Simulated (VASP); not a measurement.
Wanted: the native input for a VASP 6.6.1 run.

| Quantity | Value |
| --- | --- |
| Task | md scan |
| Functional | PBE |
| Potentials or basis | VASP PAW PBE potentials, release 64 (Ga, N) |
| Cutoff | 400 eV |
| k mesh | 8 × 8 × 8 |
| Occupations | gaussian, width 0.03 eV |
| Spin | no spin polarisation |
| Mode name | optical mode at Gamma along x |
| Step ang | 0.02 |
| Start ang | -0.08 |
| Mode mass amu | 11.6638 |
| Ladder | scan |
| Ladder role | point |
| Ladder axis | ENCUT |
| Ladder value | 400 |
| Further INCAR settings | ALGO = Normal; EDIFF = 1e-07; ISYM = 0; IBRION = 0; POTIM = 1; NSW = 9 |

The structure of GaN lies in POSCAR:

```
GaN
1.0
    0.0000000000      2.1352350000      2.1352350000
    2.1352350000      0.0000000000      2.1352350000
    2.1352350000      2.1352350000      0.0000000000
Ga N
1 1
Direct
    0.0031338510     -0.0031338510     -0.0031338510
    0.4844005500      0.5155994500      0.5155994500

    0.0033457542   0.0000000000   0.0000000000
   -0.0166542458   0.0000000000   0.0000000000
```

Measurements of this composition are mostly on another form, of space group No. 186.

These files were run (other wordings do the same):

INCAR

```
GGA = PE
PREC = Accurate
ENCUT = 400
EDIFF = 1E-7
ALGO = Normal
LREAL = False
LASPH = True
ISMEAR = 0
SIGMA = 0.03
ISYM = 0
LWAVE = False
LCHARG = False
IBRION = 0
SMASS = -2
POTIM = 1
NSW = 9
NELMIN = 4
KPAR = 2
```

KPOINTS

```
Automatic mesh
0
Gamma
  8 8 8
  0 0 0
```

Potentials or basis: VASP PAW PBE potentials, release 64 (Ga, N).

Run with:

```console
$ cat potpaw_PBE.64/Ga/POTCAR potpaw_PBE.64/N/POTCAR > POTCAR
$ mpirun -np 2 vasp_std > vasp.out
```

Run time: 24 s on 2 MPI ranks on Intel(R) Xeon(R) 6975P-C (Granite Rapids), with other jobs on the host, peak memory 0.17 GiB a rank.
